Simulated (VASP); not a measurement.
Here is a VASP 6.6.1 calculation.

File POSCAR:

```
Si
1.0
    2.4895156742      0.0000000000      0.0000000000
   -1.2447578371      2.1559838169      0.0000000000
    0.0000000000      0.0000000000      2.4663543900
Si
1
Direct
    0.0000000000      0.0000000000      0.0000000000
```

The input INCAR.step1:

```
PREC = Accurate
ENCUT = 520
ISMEAR = 0
SIGMA = 0.15
LREAL = F
LASPH = T
NELM = 80
NBANDS = 8
GGA = PE
ALGO = Normal
EDIFF = 1E-4
LWAVE = T
LCHARG = F
```

INCAR.step2

```
PREC = Accurate
ENCUT = 520
EDIFF = 1E-7
ISMEAR = 0
SIGMA = 0.15
LREAL = F
LASPH = T
NELM = 80
ALGO = Normal
ISIF = 2
LWAVE = F
LCHARG = F
METAGGA = R2SCAN
LMIXTAU = T
NBANDS = 8
ISTART = 1
```

KPOINTS

```
regular mesh
0
Gamma
  21 21 20
```

Potentials or basis: VASP PAW PBE potentials, release 64 (Si).

Run with:

```bash
$ cat potpaw_PBE.64/Si/POTCAR > POTCAR
$ cp INCAR.step1 INCAR
$ mpirun -np 1 vasp_std > vasp.out
$ cp INCAR.step2 INCAR
$ mpirun -np 1 vasp_std > vasp.out
```

(1) Predict the band gap on the k mesh.

(2) Predict the pressure.

Results:

(1) zero (bands 2 and 3 overlap by 12.55 eV).

(2) 17.3 GPa.

Caveat: the cell differs from its parent crystal (strain -0.050 along x and y, +0.000 along z); the cell stands under pressure; the PAW data sets were made with another functional, which shifts forces and pressure a little.

Run time: the r2SCAN single point behind this took 1.9 min of wall time on one MPI rank of Intel Xeon 6975P-C (Granite Rapids). The host was shared with other jobs, which can slow a run.
